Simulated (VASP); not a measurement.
# HfRh3 (Pm-3m) in VASP: further runs

The runs below take HfRh3 through single point, with r2SCAN.

Program: VASP 6.6.1. These are calculated values, not measurements. Logs are shortened: lines on timing, memory, paths and dates and some standing lists are left out, and cuts for length are marked.

## (1) The cell of the first run

It takes space group Pm-3m (No. 221, cubic). The conventional cell has a = 3.845 Å, b = 3.845 Å, c = 3.845 Å, α = 90.00°, β = 90.00°, γ = 90.00°. Within 3.6 Å of Hf (site symmetry m-3m) lie 12 Rh at 2.72 Å. Within 3.6 Å of Rh (site symmetry 4/mmm) lie 4 Hf at 2.72 Å and 8 Rh at 2.72 Å.

## (2) Single point, r2SCAN

File POSCAR:

```
HfRh3
1.0
    3.8446990560      0.0000000000      0.0000000000
    0.0000000000      3.8446990560      0.0000000000
    0.0000000000      0.0000000000      3.8446990560
Hf Rh
1 3
Direct
    0.0000000000      0.0000000000      0.0000000000
    0.0000000000      0.5000000000      0.5000000000
    0.5000000000      0.0000000000      0.5000000000
    0.5000000000      0.5000000000      0.0000000000
```

File INCAR.step1:

```
SYSTEM = HfRh3
PREC     = Accurate       ! precision mode
ENCUT    = 520            ! plane-wave cutoff, eV
ISMEAR   = -1             ! smearing method
SIGMA    = 0.05           ! smearing width, eV
LREAL    = .False.        ! projectors in reciprocal space
LASPH    = .True.         ! aspherical terms in the spheres
NELM     = 80             ! most SCF steps
NBANDS   = 36             ! bands
GGA      = PE             ! functional
ALGO     = Normal         ! electronic algorithm
EDIFF    = 1E-4           ! SCF threshold, eV
LWAVE    = .True.         ! write WAVECAR
LCHARG   = .False.        ! write CHGCAR
```

File INCAR.step2:

```
SYSTEM = HfRh3
PREC     = Accurate       ! precision mode
ENCUT    = 520            ! plane-wave cutoff, eV
EDIFF    = 1E-6           ! SCF threshold, eV
ISMEAR   = -1             ! smearing method
SIGMA    = 0.05           ! smearing width, eV
LREAL    = .False.        ! projectors in reciprocal space
LASPH    = .True.         ! aspherical terms in the spheres
NELM     = 80             ! most SCF steps
ALGO     = Normal         ! electronic algorithm
ISIF     = 2              ! what is computed and relaxed
LWAVE    = .False.        ! write WAVECAR
LCHARG   = .False.        ! write CHGCAR
METAGGA  = R2SCAN         ! meta-GGA
LMIXTAU  = .True.       
NBANDS   = 36             ! bands
ISTART   = 1
```

File KPOINTS:

```
Automatic mesh
0
Gamma
  6 6 6
  0 0 0
```

Potentials or basis: VASP PAW PBE potentials, release 64 (Hf_pv, Rh_pv).

Launch:

```bash
$ cat potpaw_PBE.64/Hf_pv/POTCAR potpaw_PBE.64/Rh_pv/POTCAR > POTCAR
$ cp INCAR.step1 INCAR
$ mpirun -np 1 vasp_std > vasp.out
$ cp INCAR.step2 INCAR
$ mpirun -np 1 vasp_std > vasp.out
```

OUTCAR:

```text
SYSTEM = HfRh3
   PREC = Accurate
   ENCUT = 520
   EDIFF = 1E-6
   ISMEAR = -1
   LREAL = .False.
   LASPH = .True.
   NELM = 80
   ISIF = 2
   METAGGA = R2SCAN
   ISTART = 1

 ion  position               nearest neighbor table
   1  0.000  0.000  0.000-   2 2.72   3 2.72   4 2.72   2 2.72   3 2.72   2 2.72   4 2.72   2 2.72
                             3 2.72   4 2.72   3 2.72   4 2.72
   2  0.000  0.500  0.500-   1 2.72   3 2.72   4 2.72   1 2.72   4 2.72   1 2.72   3 2.72   1 2.72
                             3 2.72   4 2.72   4 2.72   3 2.72
   3  0.500  0.000  0.500-   1 2.72   2 2.72   4 2.72   1 2.72   4 2.72   2 2.72   4 2.72   4 2.72
                             1 2.72   2 2.72   1 2.72   2 2.72
   4  0.500  0.500  0.000-   1 2.72   2 2.72   3 2.72   2 2.72   3 2.72   1 2.72   3 2.72   3 2.72
                             1 2.72   2 2.72   2 2.72   1 2.72

  LATTYP: Found a simple cubic cell.
 ALAT       =     3.8446990560

  Lattice vectors:

 A1 = (   3.8446990560,   0.0000000000,   0.0000000000)
 A2 = (   0.0000000000,   3.8446990560,   0.0000000000)
 A3 = (   0.0000000000,   0.0000000000,   3.8446990560)

Analysis of symmetry for initial positions (statically):
=====================================================================
 Subroutine PRICEL returns:
 Original cell was already a primitive cell.

 Routine SETGRP: Setting up the symmetry group for a
 simple cubic supercell.

 Subroutine GETGRP returns: Found 48 space group operations
 (whereof 48 operations were pure point group operations)
 out of a pool of 48 trial point group operations.

The static configuration has the point symmetry O_h .

Analysis of symmetry for dynamics (positions and initial velocities):
=====================================================================
 Subroutine PRICEL returns:
 Original cell was already a primitive cell.

 Routine SETGRP: Setting up the symmetry group for a
 simple cubic supercell.

 Subroutine GETGRP returns: Found 48 space group operations
 (whereof 48 operations were pure point group operations)
 out of a pool of 48 trial point group operations.

The dynamic configuration has the point symmetry O_h .

 Subroutine INISYM returns: Found 48 space group operations
 (whereof 48 operations are pure point group operations),
 and found     1 'primitive' translations

----------------------------------------------------------------------------------------

                                     Primitive cell

  volume of cell :      56.8312

  direct lattice vectors                    reciprocal lattice vectors
     3.844699056  0.000000000  0.000000000     0.260098381  0.000000000  0.000000000
     0.000000000  3.844699056  0.000000000     0.000000000  0.260098381  0.000000000
     0.000000000  0.000000000  3.844699056     0.000000000  0.000000000  0.260098381

  length of vectors
     3.844699056  3.844699056  3.844699056     0.260098381  0.260098381  0.260098381

  position of ions in fractional coordinates (direct lattice)
     0.000000000  0.000000000  0.000000000
     0.000000000  0.500000000  0.500000000
     0.500000000  0.000000000  0.500000000
     0.500000000  0.500000000  0.000000000

  ion indices of the primitive-cell ions
   primitive index   ion index
                 1           1
                 2           2
                 3           3
                 4           4

----------------------------------------------------------------------------------------

 KPOINTS: Automatic mesh

Automatic generation of k-mesh.
 Grid dimensions read from file:
 generate k-points for:    6    6    6

 Generating k-lattice:

  Cartesian coordinates                     Fractional coordinates (reciprocal lattice)
     0.043349730  0.000000000  0.000000000     0.166666667  0.000000000  0.000000000
     0.000000000  0.043349730  0.000000000     0.000000000  0.166666667  0.000000000
     0.000000000  0.000000000  0.043349730     0.000000000  0.000000000  0.166666667

  Length of vectors
     0.043349730  0.043349730  0.043349730

  Shift w.r.t. Gamma in fractional coordinates (k-lattice)
     0.000000000  0.000000000  0.000000000

 Subroutine IBZKPT returns following result:
 ===========================================

 Found     20 irreducible k-points:

 Following reciprocal coordinates:
            Coordinates               Weight
  0.000000  0.000000  0.000000      1.000000
  0.166667  0.000000  0.000000      6.000000
  0.333333  0.000000  0.000000      6.000000
  0.500000  0.000000  0.000000      3.000000
  0.166667  0.166667  0.000000     12.000000
  0.333333  0.166667  0.000000     24.000000
[... 12 lines left out ...]
  0.500000  0.500000  0.333333      6.000000
  0.500000  0.500000  0.500000      1.000000
   k-points           NKPTS =     20   k-points in BZ     NKDIM =     20   number of bands    NBANDS=     36
   number of dos      NEDOS =    301   number of ions     NIONS =      4
   total plane-waves  NPLWV =  27000
   dimension x,y,z NGX =    30 NGY =   30 NGZ =   30
   dimension x,y,z NGXF=    60 NGYF=   60 NGZF=   60
   ions per type =               1   3
   NGX,Y,Z   is equivalent  to a cutoff of  12.97, 12.97, 12.97 a.u.
   NGXF,Y,Z  is equivalent  to a cutoff of  25.94, 25.94, 25.94 a.u.
 SYSTEM =  HfRh3
   PREC   = accura    normal or accurate (medium, high low for compatibility)
   ISTART =      1    job   : 0-new  1-cont  2-samecut
   ICHARG =      0    charge: 1-file 2-atom 10-const
   ISPIN  =      1    spin polarized calculation?
   LNONCOLLINEAR =      F non collinear calculations
   LSORBIT =      F    spin-orbit coupling
   LASPH  =      T    aspherical Exc in radial PAW
   ENCUT  =  520.0 eV  38.22 Ry    6.18 a.u.   7.15  7.15  7.15*2*pi/ulx,y,z
   NELM   =     80;   NELMIN=  2; NELMDL=  0     # of ELM steps
   EDIFF  = 0.1E-05   stopping-criterion for ELM
   LREAL  =      F    real-space projection
   EDIFFG = 0.1E-04   stopping-criterion for IOM
   NSW    =      0    number of steps for IOM
   IBRION =     -1    ionic relax: 0-MD 1-quasi-New 2-CG
   NFREE  =      0    steps in history (QN), initial steepest desc. (CG)
   ISIF   =      2    stress and relaxation
   ISYM   =      2    0-nonsym 1-usesym 2-fastsym
   POTIM  = 0.5000    time-step for ionic-motion
   TEBEG  =    0.0;   TEEND  =   0.0 temperature during run
   PSTRESS=    0.0 pullay stress
   NELECT =      55.0000    total number of electrons
   NUPDOWN=      -1.0000    fix difference up-down
   EMIN   =  10.00;   EMAX   =-10.00  energy-range for DOS
   EFERMI =   0.00;   METHOD = LEGACY
   ISMEAR =    -1;   SIGMA  =   0.05  broadening in eV -4-tet -1-fermi 0-gaus
   EFERMI_NEDOS =   21; number of points for ismear=-14 and -15
   IALGO  =     38    algorithm
   IMIX   =      4    mixing-type and parameters
     AMIX     =   0.40;   BMIX     =  1.00
     AMIX_MAG =   1.60;   BMIX_MAG =  1.00
  volume/ion in A,a.u.               =      14.21        95.88
  Fermi-wavevector in a.u.,A,eV,Ry     =   1.619323  3.060076 35.677274  2.622206
  Thomas-Fermi vector in A             =   2.713442
   LORBIT       =      0    0 simple, 1 ext, 2 COOP (PROOUT), +10 PAW based schemes
   METAGGA = R2SCAN    functional components
   LHFCALC =     F    Hartree Fock is set to
   AEXX    =    0.0000 exact exchange contribution
   IVDW    =     0    specifies the selected vdW correction
   LEPSILON=     F    determine dielectric tensor
   LRPA    =     F    only Hartree local field effects (RPA)
 non-spin polarized calculation
  energy-cutoff  :      520.00
  volume of cell :       56.83
 maximum number of plane-waves:      1568
 NGX is ok and might be reduce to    30
   NGX = 15   NGY = 15   NGZ = 15

 number of electron      55.0000035 magnetization

 Free energy of the ion-electron system (eV)
  ---------------------------------------------------
  ext. energy  EPLUGINS =         0.00000000
  ---------------------------------------------------
  free energy    TOTEN  =      -120.63722720 eV

  energy without entropy =     -120.60865123  energy(sigma->0) =     -120.62293921

 E-fermi :  10.3762     XC(G=0): -14.9174

 val. band max:       10.3562437980   @ k =   0.3333   0.3333   0.0000
 cond. band min:      10.4056973019   @ k =   0.3333   0.1667   0.1667
 fundamental gap:      0.0494535039
 Fermi energy:        10.3761640982

 k-point     1 :       0.0000    0.0000    0.0000
  band No.  band energies     occupation
      1     -37.5617      2.00000
      2     -37.5617      2.00000
      3     -37.5617      2.00000
      4     -37.2850      2.00000
      5     -37.2850      2.00000
      6     -37.2850      2.00000
[... 28 lines left out ...]
     35      16.9640      0.00000
     36      16.9640      0.00000

 k-point     2 :       0.1667    0.0000    0.0000
  band No.  band energies     occupation
      1     -37.5427      2.00000
      2     -37.5427      2.00000
      3     -37.5313      2.00000
      4     -37.2912      2.00000
      5     -37.2912      2.00000
      6     -37.2872      2.00000
[... 28 lines left out ...]
     35      17.7118      0.00000
     36      17.7118      0.00000

 k-point     3 :       0.3333    0.0000    0.0000
  band No.  band energies     occupation
      1     -37.4963      2.00000
      2     -37.4963      2.00000
      3     -37.4496      2.00000
      4     -37.3115      2.00000
      5     -37.3115      2.00000
      6     -37.2914      2.00000
[... 28 lines left out ...]
     35      19.6824      0.00000
     36      19.6824      0.00000
[... 586 lines left out ...]
 k-point    19 :       0.5000    0.5000    0.3333
  band No.  band energies     occupation
      1     -37.6296      2.00000
      2     -37.5529      2.00000
      3     -37.5257      2.00000
      4     -37.5257      2.00000
      5     -37.1456      2.00000
      6     -37.1456      2.00000
[... 28 lines left out ...]
     35      15.6866      0.00000
     36      16.8971      0.00000

 k-point    20 :       0.5000    0.5000    0.5000
  band No.  band energies     occupation
      1     -37.6653      2.00000
      2     -37.5558      2.00000
      3     -37.5558      2.00000
      4     -37.5558      2.00000
      5     -37.1170      2.00000
      6     -37.1170      2.00000
[... 28 lines left out ...]
     35      16.1555      0.00000
     36      16.1555      0.00000

------------------------ aborting loop because EDIFF is reached ----------------------------------------

  FORCE on cell =-STRESS in cart. coord.  units (eV):
  Direction    XX          YY          ZZ          XY          YZ          ZX
  --------------------------------------------------------------------------------------
  -------------------------------------------------------------------------------------
  Total        5.1599854      5.1599854      5.1599854     -0.0000000     -0.0000000      0.0000000
  in kB      145.4695194    145.4695194    145.4695194     -0.0000000     -0.0000000      0.0000000
  external PRESSURE =     145.4695194 kB  Pullay stress =       0.0000000 kB

 VOLUME and BASIS-vectors are now :
 -----------------------------------------------------------------------------
  energy-cutoff  :      520.00
  volume of cell :       56.83
      direct lattice vectors                 reciprocal lattice vectors
     3.844699056  0.000000000  0.000000000     0.260098381  0.000000000  0.000000000
     0.000000000  3.844699056  0.000000000     0.000000000  0.260098381  0.000000000
     0.000000000  0.000000000  3.844699056     0.000000000  0.000000000  0.260098381

 POSITION                                       TOTAL-FORCE (eV/Angst)
 -----------------------------------------------------------------------------------
      0.00000      0.00000      0.00000         0.000000      0.000000      0.000000
      0.00000      1.92235      1.92235         0.000000      0.000000      0.000000
      1.92235      0.00000      1.92235         0.000000      0.000000      0.000000
      1.92235      1.92235      0.00000         0.000000      0.000000      0.000000
 -----------------------------------------------------------------------------------
    total drift:                                0.000000      0.000000     -0.000000

  FREE ENERGIE OF THE ION-ELECTRON SYSTEM (eV)
  ---------------------------------------------------
  free  energy   TOTEN  =      -120.6372271987 eV

  energy  without entropy=     -120.6086512254  energy(sigma->0) =     -120.62293921
```

Wall time 74 s (1 thread of Intel Xeon 6975P-C (Granite Rapids), shared host); peak memory 0.19 GiB.

What came out:

```yaml
Free_energy: -120.6372 eV
Pressure: 14.5 GPa
Band_gap_on_the_k_mesh: zero (an odd number of electrons rules out a gap without spin polarisation)
```

Caveat: the cell stands under pressure; the PAW data sets were made with another functional, which shifts forces and pressure a little; spin-orbit coupling is left out, which moves the levels of the heavy elements.

[end of part 1 of 2]

The gap in the log of VASP goes by the Fermi energy; the results here count the filled bands.